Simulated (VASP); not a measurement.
# TlIr (P-6m2) in VASP: single point with PBEsol

Aim: the single point of TlIr with PBEsol.

Program: VASP 6.6.1. These are calculated values, not measurements. Logs are shortened: lines on timing, memory, paths and dates and some standing lists are left out, and cuts for length are marked.

## 1. The cell of the first run

It takes space group P-6m2 (No. 187, hexagonal). The conventional cell has a = 3.511 Å, b = 3.511 Å, c = 2.931 Å, α = 90.00°, β = 90.00°, γ = 120.00°. Within 3.3 Å of Tl (site symmetry -6m2) lie 6 Ir at 2.50 Å and 2 Tl at 2.93 Å. Ir (site symmetry -6m2) has 6 Tl at 2.50 Å and 2 Ir at 2.93 Å within 3.3 Å.

## 2. Single point, PBEsol (B replaced by Tl, lengths x 1.163, strained)

Input file INCAR:

```
PREC = Accurate
ENCUT = 520
EDIFF = 1E-7
ISMEAR = 0
SIGMA = 0.1
LREAL = False
LASPH = True
NELM = 60
ALGO = Normal
ISIF = 2
LWAVE = False
LCHARG = False
GGA = PS
NBANDS = 18
```

Input file KPOINTS:

```
regular mesh
0
Gamma
  6 6 6
```

Input file POSCAR:

```
TlIr
1.0
    3.5109256517      0.0000000000      0.0000000000
   -1.7554628259      3.0405508051      0.0000000000
    0.0000000000      0.0000000000      2.9309665107
Tl Ir
1 1
Direct
    0.3333333300      0.6666666700      0.5000000000
    0.0000000000      0.0000000000      0.0000000000
```

Potentials or basis: VASP PAW PBE potentials, release 64 (Tl_d, Ir).

The run is started by

```bash
> cat potpaw_PBE.64/Tl_d/POTCAR potpaw_PBE.64/Ir/POTCAR > POTCAR
> mpirun -np 1 vasp_std > vasp.out
```

OUTCAR:

```text
PREC = Accurate
   ENCUT = 520
   EDIFF = 1E-7
   ISMEAR = 0
   LREAL = False
   LASPH = True
   NELM = 60
   ISIF = 2
   GGA = PS

 ion  position               nearest neighbor table
   1  0.333  0.667  0.500-   2 2.50   2 2.50   2 2.50   2 2.50   2 2.50   2 2.50
   2  0.000  0.000  0.000-   1 2.50   1 2.50   1 2.50   1 2.50   1 2.50   1 2.50

  LATTYP: Found a hexagonal cell.
 ALAT       =     3.5109256517
 C/A-ratio  =     0.8348130383

  Lattice vectors:

 A1 = (   3.5109256517,   0.0000000000,   0.0000000000)
 A2 = (  -1.7554628259,   3.0405508051,   0.0000000000)
 A3 = (   0.0000000000,   0.0000000000,   2.9309665107)

Analysis of symmetry for initial positions (statically):
=====================================================================
 Subroutine PRICEL returns:
 Original cell was already a primitive cell.

 Routine SETGRP: Setting up the symmetry group for a
 hexagonal supercell.

 Subroutine GETGRP returns: Found 12 space group operations
 (whereof 12 operations were pure point group operations)
 out of a pool of 24 trial point group operations.

The static configuration has the point symmetry D_3h.

Analysis of symmetry for dynamics (positions and initial velocities):
=====================================================================
 Subroutine PRICEL returns:
 Original cell was already a primitive cell.

 Routine SETGRP: Setting up the symmetry group for a
 hexagonal supercell.

 Subroutine GETGRP returns: Found 12 space group operations
 (whereof 12 operations were pure point group operations)
 out of a pool of 24 trial point group operations.

The dynamic configuration has the point symmetry D_3h.

 Subroutine INISYM returns: Found 12 space group operations
 (whereof 12 operations are pure point group operations),
 and found     1 'primitive' translations

----------------------------------------------------------------------------------------

                                     Primitive cell

[... 74 lines left out ...]
   total plane-waves  NPLWV =  18816
   dimension x,y,z NGX =    28 NGY =   28 NGZ =   24
   dimension x,y,z NGXF=    56 NGYF=   56 NGZF=   48
   ions per type =               1   1
   NGX,Y,Z   is equivalent  to a cutoff of  13.26, 13.26, 13.61 a.u.
   NGXF,Y,Z  is equivalent  to a cutoff of  26.52, 26.52, 27.23 a.u.
 SYSTEM =  unknown system
   PREC   = accura    normal or accurate (medium, high low for compatibility)
   ISTART =      0    job   : 0-new  1-cont  2-samecut
   ICHARG =      2    charge: 1-file 2-atom 10-const
   ISPIN  =      1    spin polarized calculation?
   LNONCOLLINEAR =      F non collinear calculations
   LSORBIT =      F    spin-orbit coupling
   LASPH  =      T    aspherical Exc in radial PAW
   ENCUT  =  520.0 eV  38.22 Ry    6.18 a.u.   6.53  6.53  5.45*2*pi/ulx,y,z
   NELM   =     60;   NELMIN=  2; NELMDL= -5     # of ELM steps
   EDIFF  = 0.1E-06   stopping-criterion for ELM
   LREAL  =      F    real-space projection
   EDIFFG = 0.1E-05   stopping-criterion for IOM
   NSW    =      0    number of steps for IOM
   IBRION =     -1    ionic relax: 0-MD 1-quasi-New 2-CG
   NFREE  =      0    steps in history (QN), initial steepest desc. (CG)
   ISIF   =      2    stress and relaxation
   ISYM   =      2    0-nonsym 1-usesym 2-fastsym
   POTIM  = 0.5000    time-step for ionic-motion
   TEBEG  =    0.0;   TEEND  =   0.0 temperature during run
   PSTRESS=    0.0 pullay stress
   NELECT =      22.0000    total number of electrons
   NUPDOWN=      -1.0000    fix difference up-down
   EMIN   =  10.00;   EMAX   =-10.00  energy-range for DOS
   EFERMI =   0.00;   METHOD = LEGACY
   ISMEAR =     0;   SIGMA  =   0.10  broadening in eV -4-tet -1-fermi 0-gaus
   EFERMI_NEDOS =   21; number of points for ismear=-14 and -15
   IALGO  =     38    algorithm
   IMIX   =      4    mixing-type and parameters
     AMIX     =   0.40;   BMIX     =  1.00
     AMIX_MAG =   1.60;   BMIX_MAG =  1.00
  volume/ion in A,a.u.               =      15.64       105.57
  Fermi-wavevector in a.u.,A,eV,Ry     =   1.455752  2.750973 28.833666  2.119215
  Thomas-Fermi vector in A             =   2.572750
   LORBIT       =      0    0 simple, 1 ext, 2 COOP (PROOUT), +10 PAW based schemes
   GGA     = PS    functional components
   LHFCALC =     F    Hartree Fock is set to
   AEXX    =    0.0000 exact exchange contribution
   IVDW    =     0    specifies the selected vdW correction
   LEPSILON=     F    determine dielectric tensor
   LRPA    =     F    only Hartree local field effects (RPA)
 non-spin polarized calculation
 Gauss-broadening in eV      SIGMA  =   0.10
  energy-cutoff  :      520.00
  volume of cell :       31.29
 maximum number of plane-waves:       869
 NGX is ok and might be reduce to    28
   NGX = 13   NGY = 13   NGZ = 11

 number of electron      21.9999996 magnetization

 Free energy of the ion-electron system (eV)
  ---------------------------------------------------
  ext. energy  EPLUGINS =         0.00000000
  ---------------------------------------------------
  free energy    TOTEN  =        -9.08939635 eV

  energy without entropy =       -9.07836955  energy(sigma->0) =       -9.08388295

 E-fermi :  10.7977     XC(G=0): -13.4133

 val. band max:       10.7871126586   @ k =   0.5000   0.0000   0.0000
 cond. band min:      10.8321221625   @ k =   0.3333   0.1667   0.5000
 fundamental gap:      0.0450095039
 Fermi energy:        10.7976532342

 k-point     1 :       0.0000    0.0000    0.0000
  band No.  band energies     occupation
      1      -2.2602      2.00000
      2      -1.3727      2.00000
      3      -0.8087      2.00000
      4      -0.8087      2.00000
      5      -0.5890      2.00000
      6      -0.5890      2.00000
[... 481 lines left out ...]
      5      -0.0393      2.00000
      6       4.0938      2.00000
[... 10 lines left out ...]
     17      23.0038      0.00000
     18      23.4414      0.00000

 [... further k-points ...]
[... 5 lines left out ...]
  --------------------------------------------------------------------------------------
  -------------------------------------------------------------------------------------
  Total       14.1922745     14.1922745     16.3198466     -0.0000000      0.0000000      0.0000000
  in kB      726.7379342    726.7379341    835.6836418     -0.0000000      0.0000000      0.0000000
  external PRESSURE =     763.0531700 kB  Pullay stress =       0.0000000 kB

 VOLUME and BASIS-vectors are now :
 -----------------------------------------------------------------------------
  energy-cutoff  :      520.00
  volume of cell :       31.29
      direct lattice vectors                 reciprocal lattice vectors
     3.510925652  0.000000000  0.000000000     0.284825171  0.164443889  0.000000000
    -1.755462826  3.040550805  0.000000000     0.000000000  0.328887779  0.000000000
     0.000000000  0.000000000  2.930966511     0.000000000  0.000000000  0.341184383

 POSITION                                       TOTAL-FORCE (eV/Angst)
 -----------------------------------------------------------------------------------
     -0.00000      2.02703      1.46548         0.000000     -0.000000      0.000000
      0.00000      0.00000      0.00000        -0.000000      0.000000      0.000000
 -----------------------------------------------------------------------------------
    total drift:                                0.000008     -0.000005      0.000000

  FREE ENERGIE OF THE ION-ELECTRON SYSTEM (eV)
  ---------------------------------------------------
  free  energy   TOTEN  =        -9.0893963502 eV

  energy  without entropy=       -9.0783695483  energy(sigma->0) =       -9.08388295
```

OSZICAR:

```text
N       E                     dE             d eps       ncg     rms          rms(c)
DAV:   1     0.156554758835E+03    0.15655E+03   -0.11546E+04  1024   0.124E+03
DAV:   2    -0.554785456906E+01   -0.16210E+03   -0.15507E+03  1016   0.323E+02
DAV:   3    -0.939563388758E+01   -0.38478E+01   -0.38260E+01  1270   0.543E+01
DAV:   4    -0.943141108709E+01   -0.35777E-01   -0.35768E-01  1114   0.473E+00
DAV:   5    -0.943219579180E+01   -0.78470E-03   -0.78469E-03  1198   0.754E-01    0.272E+01
DAV:   6    -0.918160419713E+01    0.25059E+00   -0.19070E-01  1146   0.527E+00    0.163E+01
DAV:   7    -0.909384028323E+01    0.87764E-01   -0.12998E-01  1044   0.432E+00    0.155E+00
DAV:   8    -0.908938378467E+01    0.44565E-02   -0.21866E-02  1090   0.158E+00    0.327E-01
DAV:   9    -0.908940672771E+01   -0.22943E-04   -0.36999E-04  1160   0.170E-01    0.924E-02
DAV:  10    -0.908939638344E+01    0.10344E-04   -0.24081E-05  1094   0.589E-02    0.167E-02
DAV:  11    -0.908939639646E+01   -0.13016E-07   -0.24618E-06  1152   0.159E-02    0.295E-03
DAV:  12    -0.908939635021E+01    0.46249E-07   -0.54205E-08   630   0.221E-03
   1 F= -.90893964E+01 E0= -.90838829E+01  d E =-.110268E-01
```

Wall time 11 s (1 thread of Intel Xeon Platinum 8259CL at 2.50GHz (Skylake/Cascade Lake), shared host); peak memory 0.16 GiB.

Results:

| Item | Value |
| --- | --- |
| Free energy | -9.0894 eV |
| Pressure | 76.3 GPa |
| Band gap on the k mesh | zero (band 11 reaches 11.54 eV, above the bottom of band 12 at 10.71 eV) |

Levels at points of the mesh, in eV from the Fermi level:
```tsv
k point	band 7	band 8	band 9	band 10	band 11	band 12	band 13	band 14	band 15	band 16
(0.00, 0.00, 0.00)	-3.41	-3.41	-3.41	-0.55	-0.55	7.74	8.90	9.14	9.14	12.27
(0.50, 0.00, 0.00)	-5.92	-2.97	-1.67	-1.03	-0.09	-0.01	2.46	10.54	13.54	14.03
(0.00, 0.00, 0.50)	-6.20	-1.63	-1.63	-0.83	-0.83	1.79	9.80	10.30	10.30	11.14
(0.50, 0.00, 0.50)	-4.47	-3.56	-1.56	-0.55	-0.21	0.49	5.04	5.70	10.44	11.66
```

Caveat: the cell differs from its parent crystal (B replaced by Tl, lengths x 1.163, strained); the PAW data sets were made with another functional, which shifts forces and pressure a little; spin-orbit coupling is left out, which moves the levels of the heavy elements.
